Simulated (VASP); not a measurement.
# SrPt5 (P6/mmm) in VASP: a series of runs

Runs on SrPt5. Level: PBEsol. Tasks: single point.

All numbers are computed with VASP 6.6.1; they aren't measurements. Logs are shortened: lines on timing, memory, paths and dates and some standing lists are left out, and cuts for length are marked.

### 1 The cell of the first run

It takes space group P6/mmm (No. 191, hexagonal). The conventional cell has a = 5.397 Å, b = 5.397 Å, c = 4.364 Å, α = 90.00°, β = 90.00°, γ = 120.00°. Within 4.1 Å of Sr (site symmetry 6/mmm) lie 18 Pt at 3.12 to 3.47 Å. Within 3.5 Å of Pt (site symmetry mmm) lie 8 Pt at 2.68 to 2.70 Å and 4 Sr at 3.47 Å. Pt (site symmetry -6m2) has 9 Pt at 2.68 to 3.12 Å and 3 Sr at 3.12 Å within 3.5 Å.

### 2 Single point, PBEsol

Contents of INCAR:

```
  PREC = Accurate
  ENCUT = 500
  EDIFF = 1E-6
  ISMEAR = 0
  SIGMA = 0.1
  LREAL = F
  LASPH = T
  NELM = 120
  ALGO = Normal
  ISIF = 2
  LWAVE = F
  LCHARG = T
  GGA = PS
  LELF = T
  LVHAR = T
  NBANDS = 39
  GGA_COMPAT = F
```

Contents of KPOINTS:

```
Automatic mesh
0
Gamma
  6 6 4
```

Contents of POSCAR:

```
SrPt5
1.0
    5.3970003879      0.0000000000      0.0000000000
   -2.6985001939      4.6739394401      0.0000000000
    0.0000000000      0.0000000000      4.3640000000
Sr Pt
1 5
Direct
    0.0000000000      0.0000000000      0.0000000000
    0.5000000000      0.0000000000      0.5000000000
    0.5000000000      0.5000000000      0.5000000000
    0.0000000000      0.5000000000      0.5000000000
    0.3333333333      0.6666666667      0.0000000000
    0.6666666667      0.3333333333      0.0000000000
```

Potentials or basis: VASP PAW PBE potentials, release 64 (Sr_sv, Pt).

Launch:

```bash
cat potpaw_PBE.64/Sr_sv/POTCAR potpaw_PBE.64/Pt/POTCAR > POTCAR
mpirun -np 1 vasp_std > vasp.out
```

OUTCAR:

```text
PREC = Accurate
   ENCUT = 500
   EDIFF = 1E-6
   ISMEAR = 0
   LREAL = F
   LASPH = T
   NELM = 120
   ISIF = 2
   GGA = PS

 ion  position               nearest neighbor table
   1  0.000  0.000  0.000-   5 3.12   6 3.12   5 3.12   6 3.12   6 3.12   5 3.12   4 3.47   4 3.47
                             4 3.47   4 3.47   3 3.47   3 3.47   3 3.47   3 3.47   2 3.47   2 3.47
   2  0.500  0.000  0.500-   5 2.68   6 2.68   5 2.68   6 2.68   3 2.70   3 2.70   4 2.70   4 2.70
                             1 3.47   1 3.47   1 3.47   1 3.47
   3  0.500  0.500  0.500-   5 2.68   6 2.68   5 2.68   6 2.68   2 2.70   2 2.70   4 2.70   4 2.70
                             1 3.47   1 3.47   1 3.47   1 3.47
   4  0.000  0.500  0.500-   5 2.68   6 2.68   5 2.68   6 2.68   2 2.70   2 2.70   3 2.70   3 2.70
                             1 3.47   1 3.47   1 3.47   1 3.47
   5  0.333  0.667  0.000-   2 2.68   2 2.68   4 2.68   4 2.68   3 2.68   3 2.68   6 3.12   1 3.12
                             6 3.12   1 3.12   1 3.12   6 3.12
   6  0.667  0.333  0.000-   2 2.68   2 2.68   4 2.68   4 2.68   3 2.68   3 2.68   5 3.12   1 3.12
                             5 3.12   1 3.12   1 3.12   5 3.12

  LATTYP: Found a hexagonal cell.
 ALAT       =     5.3970003879
 C/A-ratio  =     0.8085973108

  Lattice vectors:

 A1 = (   5.3970003879,   0.0000000000,   0.0000000000)
 A2 = (  -2.6985001939,   4.6739394401,   0.0000000000)
 A3 = (   0.0000000000,   0.0000000000,   4.3640000000)

Analysis of symmetry for initial positions (statically):
=====================================================================
 Subroutine PRICEL returns:
 Original cell was already a primitive cell.

 Routine SETGRP: Setting up the symmetry group for a
 hexagonal supercell.

 Subroutine GETGRP returns: Found 24 space group operations
 (whereof 24 operations were pure point group operations)
 out of a pool of 24 trial point group operations.

The static configuration has the point symmetry D_6h.

Analysis of symmetry for dynamics (positions and initial velocities):
=====================================================================
 Subroutine PRICEL returns:
 Original cell was already a primitive cell.

 Routine SETGRP: Setting up the symmetry group for a
 hexagonal supercell.

 Subroutine GETGRP returns: Found 24 space group operations
 (whereof 24 operations were pure point group operations)
 out of a pool of 24 trial point group operations.

The dynamic configuration has the point symmetry D_6h.

 Subroutine INISYM returns: Found 24 space group operations
 (whereof 24 operations are pure point group operations),
 and found     1 'primitive' translations

----------------------------------------------------------------------------------------

                                     Primitive cell

  volume of cell :     110.0830

  direct lattice vectors                    reciprocal lattice vectors
     5.397000388  0.000000000  0.000000000     0.185288110  0.106976140  0.000000000
    -2.698500194  4.673939440  0.000000000     0.000000000  0.213952280  0.000000000
     0.000000000  0.000000000  4.364000000     0.000000000  0.000000000  0.229147571

  length of vectors
     5.397000388  5.397000388  4.364000000     0.213952280  0.213952280  0.229147571

  position of ions in fractional coordinates (direct lattice)
     0.000000000  0.000000000  0.000000000
     0.500000000  0.000000000  0.500000000
     0.500000000  0.500000000  0.500000000
     0.000000000  0.500000000  0.500000000
     0.333333333  0.666666667  0.000000000
     0.666666667  0.333333333  0.000000000

  ion indices of the primitive-cell ions
   primitive index   ion index
                 1           1
                 2           2
                 3           3
                 4           4
                 5           5
                 6           6

----------------------------------------------------------------------------------------

 KPOINTS: Automatic mesh

Automatic generation of k-mesh.
 Grid dimensions read from file:
 generate k-points for:    6    6    4

 Generating k-lattice:

  Cartesian coordinates                     Fractional coordinates (reciprocal lattice)
     0.030881352  0.017829357  0.000000000     0.166666667 -0.000000000  0.000000000
     0.000000000  0.035658713  0.000000000     0.000000000  0.166666667  0.000000000
     0.000000000  0.000000000  0.057286893     0.000000000  0.000000000  0.250000000

  Length of vectors
     0.035658713  0.035658713  0.057286893

  Shift w.r.t. Gamma in fractional coordinates (k-lattice)
     0.000000000  0.000000000  0.000000000

 Subroutine IBZKPT returns following result:
 ===========================================

 Found     21 irreducible k-points:

 Following reciprocal coordinates:
            Coordinates               Weight
  0.000000  0.000000  0.000000      1.000000
  0.166667 -0.000000  0.000000      6.000000
  0.333333 -0.000000  0.000000      6.000000
  0.500000 -0.000000  0.000000      3.000000
  0.166667  0.166667  0.000000      6.000000
  0.333333  0.166667  0.000000     12.000000
[... 13 lines left out ...]
  0.333333  0.166667  0.500000     12.000000
  0.333333  0.333333  0.500000      2.000000
   k-points           NKPTS =     21   k-points in BZ     NKDIM =     21   number of bands    NBANDS=     39
   number of dos      NEDOS =    301   number of ions     NIONS =      6
   total plane-waves  NPLWV =  51200
   dimension x,y,z NGX =    40 NGY =   40 NGZ =   32
   dimension x,y,z NGXF=    80 NGYF=   80 NGZF=   64
   ions per type =               1   5
   NGX,Y,Z   is equivalent  to a cutoff of  12.32, 12.32, 12.19 a.u.
   NGXF,Y,Z  is equivalent  to a cutoff of  24.64, 24.64, 24.38 a.u.
 SYSTEM =  unknown system
   PREC   = accura    normal or accurate (medium, high low for compatibility)
   ISTART =      0    job   : 0-new  1-cont  2-samecut
   ICHARG =      2    charge: 1-file 2-atom 10-const
   ISPIN  =      1    spin polarized calculation?
   LNONCOLLINEAR =      F non collinear calculations
   LSORBIT =      F    spin-orbit coupling
   LASPH  =      T    aspherical Exc in radial PAW
   ENCUT  =  500.0 eV  36.75 Ry    6.06 a.u.   9.84  9.84  7.96*2*pi/ulx,y,z
   NELM   =    120;   NELMIN=  2; NELMDL= -5     # of ELM steps
   EDIFF  = 0.1E-05   stopping-criterion for ELM
   LREAL  =      F    real-space projection
   EDIFFG = 0.1E-04   stopping-criterion for IOM
   NSW    =      0    number of steps for IOM
   IBRION =     -1    ionic relax: 0-MD 1-quasi-New 2-CG
   NFREE  =      0    steps in history (QN), initial steepest desc. (CG)
   ISIF   =      2    stress and relaxation
   ISYM   =      2    0-nonsym 1-usesym 2-fastsym
   POTIM  = 0.5000    time-step for ionic-motion
   TEBEG  =    0.0;   TEEND  =   0.0 temperature during run
   PSTRESS=    0.0 pullay stress
   NELECT =      60.0000    total number of electrons
   NUPDOWN=      -1.0000    fix difference up-down
   EMIN   =  10.00;   EMAX   =-10.00  energy-range for DOS
   EFERMI =   0.00;   METHOD = LEGACY
   ISMEAR =     0;   SIGMA  =   0.10  broadening in eV -4-tet -1-fermi 0-gaus
   EFERMI_NEDOS =   21; number of points for ismear=-14 and -15
   IALGO  =     38    algorithm
   IMIX   =      4    mixing-type and parameters
     AMIX     =   0.40;   BMIX     =  1.00
     AMIX_MAG =   1.60;   BMIX_MAG =  1.00
  volume/ion in A,a.u.               =      18.35       123.81
  Fermi-wavevector in a.u.,A,eV,Ry     =   1.337268  2.527070 24.331108  1.788286
  Thomas-Fermi vector in A             =   2.465830
   LORBIT       =      0    0 simple, 1 ext, 2 COOP (PROOUT), +10 PAW based schemes
   GGA     = PS    functional components
   LHFCALC =     F    Hartree Fock is set to
   AEXX    =    0.0000 exact exchange contribution
   IVDW    =     0    specifies the selected vdW correction
   LEPSILON=     F    determine dielectric tensor
   LRPA    =     F    only Hartree local field effects (RPA)
 non-spin polarized calculation
 Gauss-broadening in eV      SIGMA  =   0.10
  energy-cutoff  :      500.00
  volume of cell :      110.08
 maximum number of plane-waves:      2816
 NGX is ok and might be reduce to    40
   NGX = 19   NGY = 19   NGZ = 15

 number of electron      59.9999993 magnetization

 Free energy of the ion-electron system (eV)
  ---------------------------------------------------
  ext. energy  EPLUGINS =         0.00000000
  ---------------------------------------------------
  free energy    TOTEN  =       -39.57121005 eV

  energy without entropy =      -39.54059830  energy(sigma->0) =      -39.55590418

 E-fermi :   7.8711     XC(G=0): -12.1796

 val. band max:        7.8518383180   @ k =   0.3333   0.3333   0.2500
 cond. band min:       7.8822455584   @ k =   0.5000  -0.0000   0.5000
 fundamental gap:      0.0304072404
 Fermi energy:         7.8710908371

 k-point     1 :       0.0000    0.0000    0.0000
  band No.  band energies     occupation
      1     -26.0892      2.00000
      2      -8.2563      2.00000
      3      -8.2563      2.00000
      4      -8.1982      2.00000
      5      -1.3348      2.00000
      6       1.3545      2.00000
[... 31 lines left out ...]
     38      14.3601      0.00000
     39      14.3601      0.00000

 k-point     2 :       0.1667   -0.0000    0.0000
  band No.  band energies     occupation
      1     -26.0888      2.00000
      2      -8.2711      2.00000
      3      -8.2559      2.00000
      4      -8.2001      2.00000
      5      -1.0948      2.00000
      6       1.5546      2.00000
[... 31 lines left out ...]
     38      14.2665      0.00000
     39      14.5132      0.00000

 k-point     3 :       0.3333   -0.0000    0.0000
  band No.  band energies     occupation
      1     -26.0879      2.00000
      2      -8.2988      2.00000
      3      -8.2551      2.00000
      4      -8.2041      2.00000
      5      -0.4695      2.00000
      6       1.8535      2.00000
[... 706 lines left out ...]
 k-point    20 :       0.3333    0.1667    0.5000
  band No.  band energies     occupation
      1     -26.0835      2.00000
      2      -8.3118      2.00000
      3      -8.2721      2.00000
      4      -8.2496      2.00000
      5       1.3782      2.00000
      6       1.4295      2.00000
[... 31 lines left out ...]
     38      14.1052      0.00000
     39      14.8045      0.00000

 k-point    21 :       0.3333    0.3333    0.5000
  band No.  band energies     occupation
      1     -26.0834      2.00000
      2      -8.3098      2.00000
      3      -8.2611      2.00000
      4      -8.2611      2.00000
      5       1.8331      2.00000
      6       1.8331      2.00000
[... 31 lines left out ...]
     38      13.7959      0.00000
     39      13.7959      0.00000

------------------------ aborting loop because EDIFF is reached ----------------------------------------

  FORCE on cell =-STRESS in cart. coord.  units (eV):
  Direction    XX          YY          ZZ          XY          YZ          ZX
  --------------------------------------------------------------------------------------
  -------------------------------------------------------------------------------------
  Total       -0.2448555     -0.2448555     -0.0733090     -0.0000000      0.0000000     -0.0000000
  in kB       -3.5636919     -3.5636919     -1.0669590     -0.0000000      0.0000000     -0.0000000
  external PRESSURE =      -2.7314476 kB  Pullay stress =       0.0000000 kB

 VOLUME and BASIS-vectors are now :
 -----------------------------------------------------------------------------
  energy-cutoff  :      500.00
  volume of cell :      110.08
      direct lattice vectors                 reciprocal lattice vectors
     5.397000388  0.000000000  0.000000000     0.185288110  0.106976140  0.000000000
    -2.698500194  4.673939440  0.000000000     0.000000000  0.213952280  0.000000000
     0.000000000  0.000000000  4.364000000     0.000000000  0.000000000  0.229147571

 POSITION                                       TOTAL-FORCE (eV/Angst)
 -----------------------------------------------------------------------------------
      0.00000      0.00000      0.00000         0.000000      0.000000      0.000000
      2.69850      0.00000      2.18200         0.000000      0.000000      0.000000
      1.34925      2.33697      2.18200         0.000000      0.000000      0.000000
     -1.34925      2.33697      2.18200         0.000000      0.000000      0.000000
     -0.00000      3.11596      0.00000        -0.000000     -0.000000     -0.000000
      2.69850      1.55798      0.00000         0.000000      0.000000      0.000000
 -----------------------------------------------------------------------------------
    total drift:                               -0.000000     -0.000000     -0.000000

  FREE ENERGIE OF THE ION-ELECTRON SYSTEM (eV)
  ---------------------------------------------------
  free  energy   TOTEN  =       -39.5712100522 eV

  energy  without entropy=      -39.5405982998  energy(sigma->0) =      -39.55590418
```

Run time: 91 s. Hardware: 1 thread of Intel Xeon (Emerald Rapids), shared host; peak memory 0.25 GiB.

Results:

- Free energy: -39.5712 eV
- Pressure: -0.3 GPa
- Band gap on the k mesh: zero (bands 30 and 31 overlap by 1.08 eV)

Caveat: the PAW data sets were made with another functional, which shifts forces and pressure a little; spin-orbit coupling is left out, which moves the levels of the heavy elements.

### 3 Single point, PBEsol (17.22 Å³/atom)

This run uses another cell than the first one, of 17.22 Å³/atom.

Contents of INCAR:

```
PREC = Accurate
ENCUT = 570
EDIFF = 1E-6
ISMEAR = 0
SIGMA = 0.1
LREAL = F
LASPH = T
NELM = 120
ALGO = Normal
ISIF = 2
LWAVE = F
LCHARG = F
GGA = PS
NBANDS = 59
GGA_COMPAT = F
```

Contents of KPOINTS:

```
regular mesh
0
Gamma
  12 12 8
```

Changes to POSCAR since step 2:

```diff
@@ -2,5 +2,5 @@
 1.0
-    5.3970003879      0.0000000000      0.0000000000
-   -2.6985001939      4.6739394401      0.0000000000
-    0.0000000000      0.0000000000      4.3640000000
+    5.2701457421      0.0000000000      0.0000000000
+   -2.6350728711      4.5640800943      0.0000000000
+    0.0000000000      0.0000000000      4.2948311143
 Sr Pt
```

Potentials or basis: VASP PAW PBE potentials, release 64 (Sr_sv, Pt_sv_GW).

Launch:

```bash
cat potpaw_PBE.64/Sr_sv/POTCAR potpaw_PBE.64/Pt_sv_GW/POTCAR > POTCAR
mpirun -np 1 vasp_std > vasp.out
```

It took 7.2 min on 1 thread of Intel Xeon 6975P-C (Granite Rapids), shared host; peak memory 0.6 GiB.

It converged, with:

```
Free energy            : -39.3350 eV
Pressure               : 12.1 GPa
Band gap on the k mesh : zero (bands 50 and 51 overlap by 1.41 eV)
```

Stress tensor (GPa, compression positive):
```
12.13  0.00  0.00
 0.00 12.13  0.00
 0.00  0.00 11.98
```

Levels at points of the mesh, in eV from the Fermi level:
```tsv
k point	band 46	band 47	band 48	band 49	band 50	band 51	band 52	band 53	band 54	band 55
(0.00, 0.00, 0.00)	-0.99	-0.99	0.83	0.83	0.95	1.06	1.36	3.08	3.08	3.16
(0.50, 0.00, 0.00)	-1.70	-1.47	-1.38	-1.37	-0.92	0.83	0.95	2.83	3.72	4.56
(0.00, 0.00, 0.50)	-0.52	-0.52	-0.41	0.75	0.85	0.85	0.95	1.15	1.15	2.18
(0.50, 0.00, 0.50)	-1.32	-1.31	-0.74	-0.65	-0.36	-0.04	0.82	1.17	3.20	3.33
```

Caveat: the cell stands under pressure; the PAW data sets were made with another functional, which shifts forces and pressure a little; spin-orbit coupling is left out, which moves the levels of the heavy elements.

The gap in the log of VASP goes by the Fermi energy; the results here count the filled bands.